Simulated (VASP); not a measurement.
# Si (P6_3/mmc) in VASP: further runs, part 2 of 2

VASP 6.6.1.

**3. Single point, PBE**

This run uses another cell than the first one, of 10.52 Å³/atom, 1.032 times its volume.

File INCAR:

```
SYSTEM = Si
PREC = Accurate
ENCUT = 500
EDIFF = 1E-6
ISMEAR = 1
SIGMA = 0.1
LREAL = .FALSE.
LASPH = .TRUE.
NELM = 120
ALGO = Normal
ISIF = 2
LWAVE = .FALSE.
LCHARG = .TRUE.
GGA = PE
LELF = .TRUE.
LVHAR = .TRUE.
NBANDS = 11
GGA_COMPAT = .FALSE.
```

File KPOINTS:

```
Automatic mesh
0
G
  13 13 7
  0 0 0
```

File POSCAR:

```
Si
1.0
    2.4275968212      0.0000000000      0.0000000000
   -1.2137984106      2.1023604310      0.0000000000
    0.0000000000      0.0000000000      4.1241333886
Si
2
Direct
    0.3333333333      0.6666666667      0.2500000000
    0.6666666667      0.3333333333      0.7500000000
```

Potentials or basis: VASP PAW PBE potentials, release 64 (Si).

Command:

```sh
$ cat potpaw_PBE.64/Si/POTCAR > POTCAR
$ mpirun -np 1 vasp_std > vasp.out
```

OUTCAR:

```text
SYSTEM = Si
   PREC = Accurate
   ENCUT = 500
   EDIFF = 1E-6
   ISMEAR = 1
   LREAL = .FALSE.
   LASPH = .TRUE.
   NELM = 120
   ISIF = 2
   GGA = PE

 ion  position               nearest neighbor table
   1  0.333  0.667  0.250-   2 2.49   2 2.49   2 2.49   2 2.49   2 2.49   2 2.49
   2  0.667  0.333  0.750-   1 2.49   1 2.49   1 2.49   1 2.49   1 2.49   1 2.49

  LATTYP: Found a hexagonal cell.
 ALAT       =     2.4275968212
 C/A-ratio  =     1.6988543372

  Lattice vectors:

 A1 = (   2.4275968212,   0.0000000000,   0.0000000000)
 A2 = (  -1.2137984106,   2.1023604310,   0.0000000000)
 A3 = (   0.0000000000,   0.0000000000,   4.1241333886)

Analysis of symmetry for initial positions (statically):
=====================================================================
 Subroutine PRICEL returns:
 Original cell was already a primitive cell.

 Routine SETGRP: Setting up the symmetry group for a
 hexagonal supercell.

 Subroutine GETGRP returns: Found 24 space group operations
 (whereof 12 operations were pure point group operations)
 out of a pool of 24 trial point group operations.

The static configuration has the point symmetry D_3d.
 The point group associated with its full space group is D_6h.

Analysis of symmetry for dynamics (positions and initial velocities):
=====================================================================
 Subroutine PRICEL returns:
 Original cell was already a primitive cell.

 Routine SETGRP: Setting up the symmetry group for a
 hexagonal supercell.

 Subroutine GETGRP returns: Found 24 space group operations
 (whereof 12 operations were pure point group operations)
 out of a pool of 24 trial point group operations.

The dynamic configuration has the point symmetry D_3d.
 The point group associated with its full space group is D_6h.

 Subroutine INISYM returns: Found 24 space group operations
 (whereof 12 operations are pure point group operations),
 and found     1 'primitive' translations

----------------------------------------------------------------------------------------

                                     Primitive cell

  volume of cell :      21.0483

  direct lattice vectors                    reciprocal lattice vectors
     2.427596821  0.000000000  0.000000000     0.411930017  0.237827916  0.000000000
    -1.213798411  2.102360431  0.000000000     0.000000000  0.475655832  0.000000000
     0.000000000  0.000000000  4.124133389     0.000000000  0.000000000  0.242475183

  length of vectors
     2.427596821  2.427596746  4.124133389     0.475655817  0.475655832  0.242475183

  position of ions in fractional coordinates (direct lattice)
     0.333333333  0.666666667  0.250000000
     0.666666667  0.333333333  0.750000000

  ion indices of the primitive-cell ions
   primitive index   ion index
                 1           1
                 2           2

----------------------------------------------------------------------------------------

 KPOINTS: Automatic mesh

Automatic generation of k-mesh.
 Grid dimensions read from file:
 generate k-points for:   13   13    7

 Generating k-lattice:

  Cartesian coordinates                     Fractional coordinates (reciprocal lattice)
     0.031686924  0.018294455  0.000000000     0.076923077  0.000000000  0.000000000
     0.000000000  0.036588910  0.000000000     0.000000000  0.076923077  0.000000000
     0.000000000  0.000000000  0.034639312     0.000000000  0.000000000  0.142857143

  Length of vectors
     0.036588909  0.036588910  0.034639312

  Shift w.r.t. Gamma in fractional coordinates (k-lattice)
     0.000000000  0.000000000  0.000000000

 Subroutine IBZKPT returns following result:
 ===========================================

 Found     84 irreducible k-points:

 Following reciprocal coordinates:
            Coordinates               Weight
  0.000000  0.000000  0.000000      1.000000
  0.076923 -0.000000  0.000000      6.000000
  0.153846 -0.000000  0.000000      6.000000
  0.230769  0.000000  0.000000      6.000000
  0.307692 -0.000000  0.000000      6.000000
  0.384615 -0.000000  0.000000      6.000000
[... 16 lines left out ...]
  0.076923 -0.000000  0.142857     12.000000
  0.153846 -0.000000  0.142857     12.000000
 [... further k-points ...]
   k-points           NKPTS =     84   k-points in BZ     NKDIM =     84   number of bands    NBANDS=     11
   number of dos      NEDOS =    301   number of ions     NIONS =      2
   total plane-waves  NPLWV =   9720
   dimension x,y,z NGX =    18 NGY =   18 NGZ =   30
   dimension x,y,z NGXF=    36 NGYF=   36 NGZF=   60
   ions per type =               2
   NGX,Y,Z   is equivalent  to a cutoff of  12.33, 12.33, 12.09 a.u.
   NGXF,Y,Z  is equivalent  to a cutoff of  24.65, 24.65, 24.19 a.u.
 SYSTEM =  Si
   PREC   = accura    normal or accurate (medium, high low for compatibility)
   ISTART =      0    job   : 0-new  1-cont  2-samecut
   ICHARG =      2    charge: 1-file 2-atom 10-const
   ISPIN  =      1    spin polarized calculation?
   LNONCOLLINEAR =      F non collinear calculations
   LSORBIT =      F    spin-orbit coupling
   LASPH  =      T    aspherical Exc in radial PAW
   ENCUT  =  500.0 eV  36.75 Ry    6.06 a.u.   4.43  4.43  7.52*2*pi/ulx,y,z
   NELM   =    120;   NELMIN=  2; NELMDL= -5     # of ELM steps
   EDIFF  = 0.1E-05   stopping-criterion for ELM
   LREAL  =      F    real-space projection
   EDIFFG = 0.1E-04   stopping-criterion for IOM
   NSW    =      0    number of steps for IOM
   IBRION =     -1    ionic relax: 0-MD 1-quasi-New 2-CG
   NFREE  =      0    steps in history (QN), initial steepest desc. (CG)
   ISIF   =      2    stress and relaxation
   ISYM   =      2    0-nonsym 1-usesym 2-fastsym
   POTIM  = 0.5000    time-step for ionic-motion
   TEBEG  =    0.0;   TEEND  =   0.0 temperature during run
   PSTRESS=    0.0 pullay stress
   NELECT =       8.0000    total number of electrons
   NUPDOWN=      -1.0000    fix difference up-down
   EMIN   =  10.00;   EMAX   =-10.00  energy-range for DOS
   EFERMI =   0.00;   METHOD = LEGACY
   ISMEAR =     1;   SIGMA  =   0.10  broadening in eV -4-tet -1-fermi 0-gaus
   EFERMI_NEDOS =   21; number of points for ismear=-14 and -15
   IALGO  =     38    algorithm
   IMIX   =      4    mixing-type and parameters
     AMIX     =   0.40;   BMIX     =  1.00
     AMIX_MAG =   1.60;   BMIX_MAG =  1.00
  volume/ion in A,a.u.               =      10.52        71.02
  Fermi-wavevector in a.u.,A,eV,Ry     =   1.185858  2.240947 19.133317  1.406259
  Thomas-Fermi vector in A             =   2.322043
   LORBIT       =      0    0 simple, 1 ext, 2 COOP (PROOUT), +10 PAW based schemes
   GGA     = PE    functional components
   LHFCALC =     F    Hartree Fock is set to
   AEXX    =    0.0000 exact exchange contribution
   IVDW    =     0    specifies the selected vdW correction
   LEPSILON=     F    determine dielectric tensor
   LRPA    =     F    only Hartree local field effects (RPA)
 non-spin polarized calculation
 Methfessel and Paxton  Order N= 1 SIGMA  =   0.10
  energy-cutoff  :      500.00
  volume of cell :       21.05
 maximum number of plane-waves:       549
 NGX is ok and might be reduce to    18
   NGX =  9   NGY =  9   NGZ = 15

 number of electron       8.0000000 magnetization

 Free energy of the ion-electron system (eV)
  ---------------------------------------------------
  ext. energy  EPLUGINS =         0.00000000
  ---------------------------------------------------
  free energy    TOTEN  =        -8.83941013 eV

  energy without entropy =       -8.83965909  energy(sigma->0) =       -8.83949311

 E-fermi :  14.8782     XC(G=0): -12.5275

 val. band max:       14.8400733248   @ k =   0.3077   0.1538   0.2857
 cond. band min:      14.9273747384   @ k =   0.3846   0.2308   0.0000
 fundamental gap:      0.0873014136
 Fermi energy:        14.8782017355

 k-point     1 :       0.0000    0.0000    0.0000
  band No.  band energies     occupation
      1      -2.7973      2.00000
      2       5.4854      2.00000
      3       5.6012      2.00000
      4      26.5730      0.00000
      5      26.5730      0.00000
      6      26.8032      0.00000
      7      26.8741      0.00000
      8      26.8741      0.00000
      9      29.1812      0.00000
     10      31.4415      0.00000
     11      32.4997      0.00000
[... 309 lines left out ...]
 k-point    24 :       0.1538   -0.0000    0.1429
  band No.  band energies     occupation
      1      -1.8482      2.00000
      2       4.1124      2.00000
      3       8.7434      2.00000
      4      19.6895      0.00000
      5      23.2954      0.00000
      6      24.2727      0.00000
      7      24.7731      0.00000
      8      26.8765      0.00000
      9      28.2918      0.00000
     10      29.1890      0.00000
     11      31.6888      0.00000

 [... further k-points ...]
[... 5 lines left out ...]
  --------------------------------------------------------------------------------------
  -------------------------------------------------------------------------------------
  Total        7.3780581      7.3780575      7.0212901      0.0000000      0.0000000      0.0000000
  in kB      561.6117901    561.6117440    534.4548960      0.0000000      0.0000000      0.0000000
  external PRESSURE =     552.5594767 kB  Pullay stress =       0.0000000 kB

 VOLUME and BASIS-vectors are now :
 -----------------------------------------------------------------------------
  energy-cutoff  :      500.00
  volume of cell :       21.05
      direct lattice vectors                 reciprocal lattice vectors
     2.427596821  0.000000000  0.000000000     0.411930017  0.237827916  0.000000000
    -1.213798411  2.102360431  0.000000000     0.000000000  0.475655832  0.000000000
     0.000000000  0.000000000  4.124133389     0.000000000  0.000000000  0.242475183

 POSITION                                       TOTAL-FORCE (eV/Angst)
 -----------------------------------------------------------------------------------
     -0.00000      1.40157      1.03103         0.000000      0.000000      0.000000
      1.21380      0.70079      3.09310         0.000000     -0.000000      0.000000
 -----------------------------------------------------------------------------------
    total drift:                                0.000000     -0.000000     -0.000000

  FREE ENERGIE OF THE ION-ELECTRON SYSTEM (eV)
  ---------------------------------------------------
  free  energy   TOTEN  =        -8.8394101268 eV

  energy  without entropy=       -8.8396590872  energy(sigma->0) =       -8.83949311
```

OSZICAR:

```text
N       E                     dE             d eps       ncg     rms          rms(c)
DAV:   1     0.699388405269E+01    0.69939E+01   -0.36794E+03  1856   0.618E+02
DAV:   2    -0.856625904488E+01   -0.15560E+02   -0.14857E+02  2499   0.911E+01
DAV:   3    -0.891526067035E+01   -0.34900E+00   -0.34484E+00  2394   0.107E+01
DAV:   4    -0.891608447712E+01   -0.82381E-03   -0.82375E-03  2307   0.681E-01
DAV:   5    -0.891608624723E+01   -0.17701E-05   -0.17703E-05  2384   0.272E-02    0.700E+00
DAV:   6    -0.886840996540E+01    0.47676E-01   -0.63035E-03  2153   0.421E-01    0.393E+00
DAV:   7    -0.883968314438E+01    0.28727E-01   -0.13439E-02  2061   0.622E-01    0.223E-01
DAV:   8    -0.883941516286E+01    0.26798E-03   -0.17036E-04  2629   0.936E-02    0.385E-02
DAV:   9    -0.883941084403E+01    0.43188E-05   -0.51597E-06  2232   0.135E-02    0.264E-03
DAV:  10    -0.883941012682E+01    0.71721E-06   -0.21337E-07  1503   0.267E-03
   1 F= -.88394101E+01 E0= -.88394931E+01  d E =0.248960E-03
```

stdout:

```text
POSCAR found type information on POSCAR Si
 POSCAR found :  1 types and       2 ions
 scaLAPACK will be used
 LDA part: xc-table for (Slater+PW92), standard interpolation
 POSCAR, INCAR and KPOINTS ok, starting setup
 FFT: planning ... GRIDC
 FFT: planning ... GRID_SOFT
 FFT: planning ... GRID
 WAVECAR not read
 entering main loop
```

Wall time 5.9 s (1 thread of Intel Xeon 6975P-C (Granite Rapids), shared host); peak memory 0.12 GiB.

Results:

* Free energy: -8.8394 eV
* Pressure: 55.3 GPa
* Band gap on the k mesh: zero (band 4 reaches 26.57 eV, above the bottom of band 5 at 11.73 eV)

Levels at points of the mesh, in eV from the Fermi level:
```csv
k point,band 1,band 2,band 3,band 4,band 5,band 6,band 7,band 8
"(0.00, 0.00, 0.00)",-17.68,-9.39,-9.28,11.69,11.69,11.92,12.00,12.00
```

**4. Single point, PBE**

This run uses another cell than the first one, of 10.85 Å³/atom, 1.063 times its volume.

File INCAR:

```
SYSTEM = Si
  ALGO = Normal
  EDIFF = 1E-6
  ENCUT = 500
  GGA = PE
  GGA_COMPAT = .FALSE.
  ISIF = 2
  ISMEAR = 1
  LASPH = .TRUE.
  LCHARG = .FALSE.
  LREAL = .FALSE.
  LWAVE = .FALSE.
  NBANDS = 11
  NELM = 120
  PREC = Accurate
  SIGMA = 0.1
```

File KPOINTS:

```
k-points
0
G
  13 13 7
  0 0 0
```

File POSCAR:

```
Si
1.0
    2.4521196610      0.0000000000      0.0000000000
   -1.2260598305      2.1235978324      0.0000000000
    0.0000000000      0.0000000000      4.1657941213
Si
2
Direct
    0.3333333333      0.6666666667      0.2500000000
    0.6666666667      0.3333333333      0.7500000000
```

Command:

```sh
$ cat potpaw_PBE.64/Si/POTCAR > POTCAR
$ mpirun -np 1 vasp_std > vasp.out
```

Run time: 5.6 s. Hardware: 1 thread of Intel Xeon 6975P-C (Granite Rapids), shared host; peak memory 0.13 GiB.

It converged, with:

* Free energy: -9.0438 eV
* Pressure: 46.5 GPa
* Band gap on the k mesh: zero (band 4 reaches 25.79 eV, above the bottom of band 5 at 11.25 eV)

Stress tensor (GPa, compression positive):
```
47.56  0.00  0.00
 0.00 47.56  0.00
 0.00  0.00 44.50
```

Levels at points of the mesh, in eV from the Fermi level:
| k point | band 1 | band 2 | band 3 | band 4 | band 5 | band 6 | band 7 | band 8 |
| --- | --- | --- | --- | --- | --- | --- | --- | --- |
| (0.00, 0.00, 0.00) | -17.36 | -9.17 | -9.17 | 11.39 | 11.39 | 11.80 | 11.82 | 11.82 |

**5. Overview**

```csv
cell,gap on the mesh (eV),pressure (GPa)
"a = 2.403, b = 2.403, c = 4.082 Å, angles 90.0, 90.0, 120.0°, 2 atoms",none,65.4
"a = 2.428, b = 2.428, c = 4.124 Å, angles 90.0, 90.0, 120.0°, 2 atoms",none,55.3
"a = 2.452, b = 2.452, c = 4.166 Å, angles 90.0, 90.0, 120.0°, 2 atoms",none,46.5
```

Alike in all rows: task single point; level PBE; potentials or basis VASP PAW PBE potentials, release 64 (Si); no spin polarisation; k mesh 13 × 13 × 7; cutoff (eV) 500; smearing methfessel-paxton 0.1 eV.

Total energies depend on the potentials used, so only differences within one code and one set of settings carry meaning.
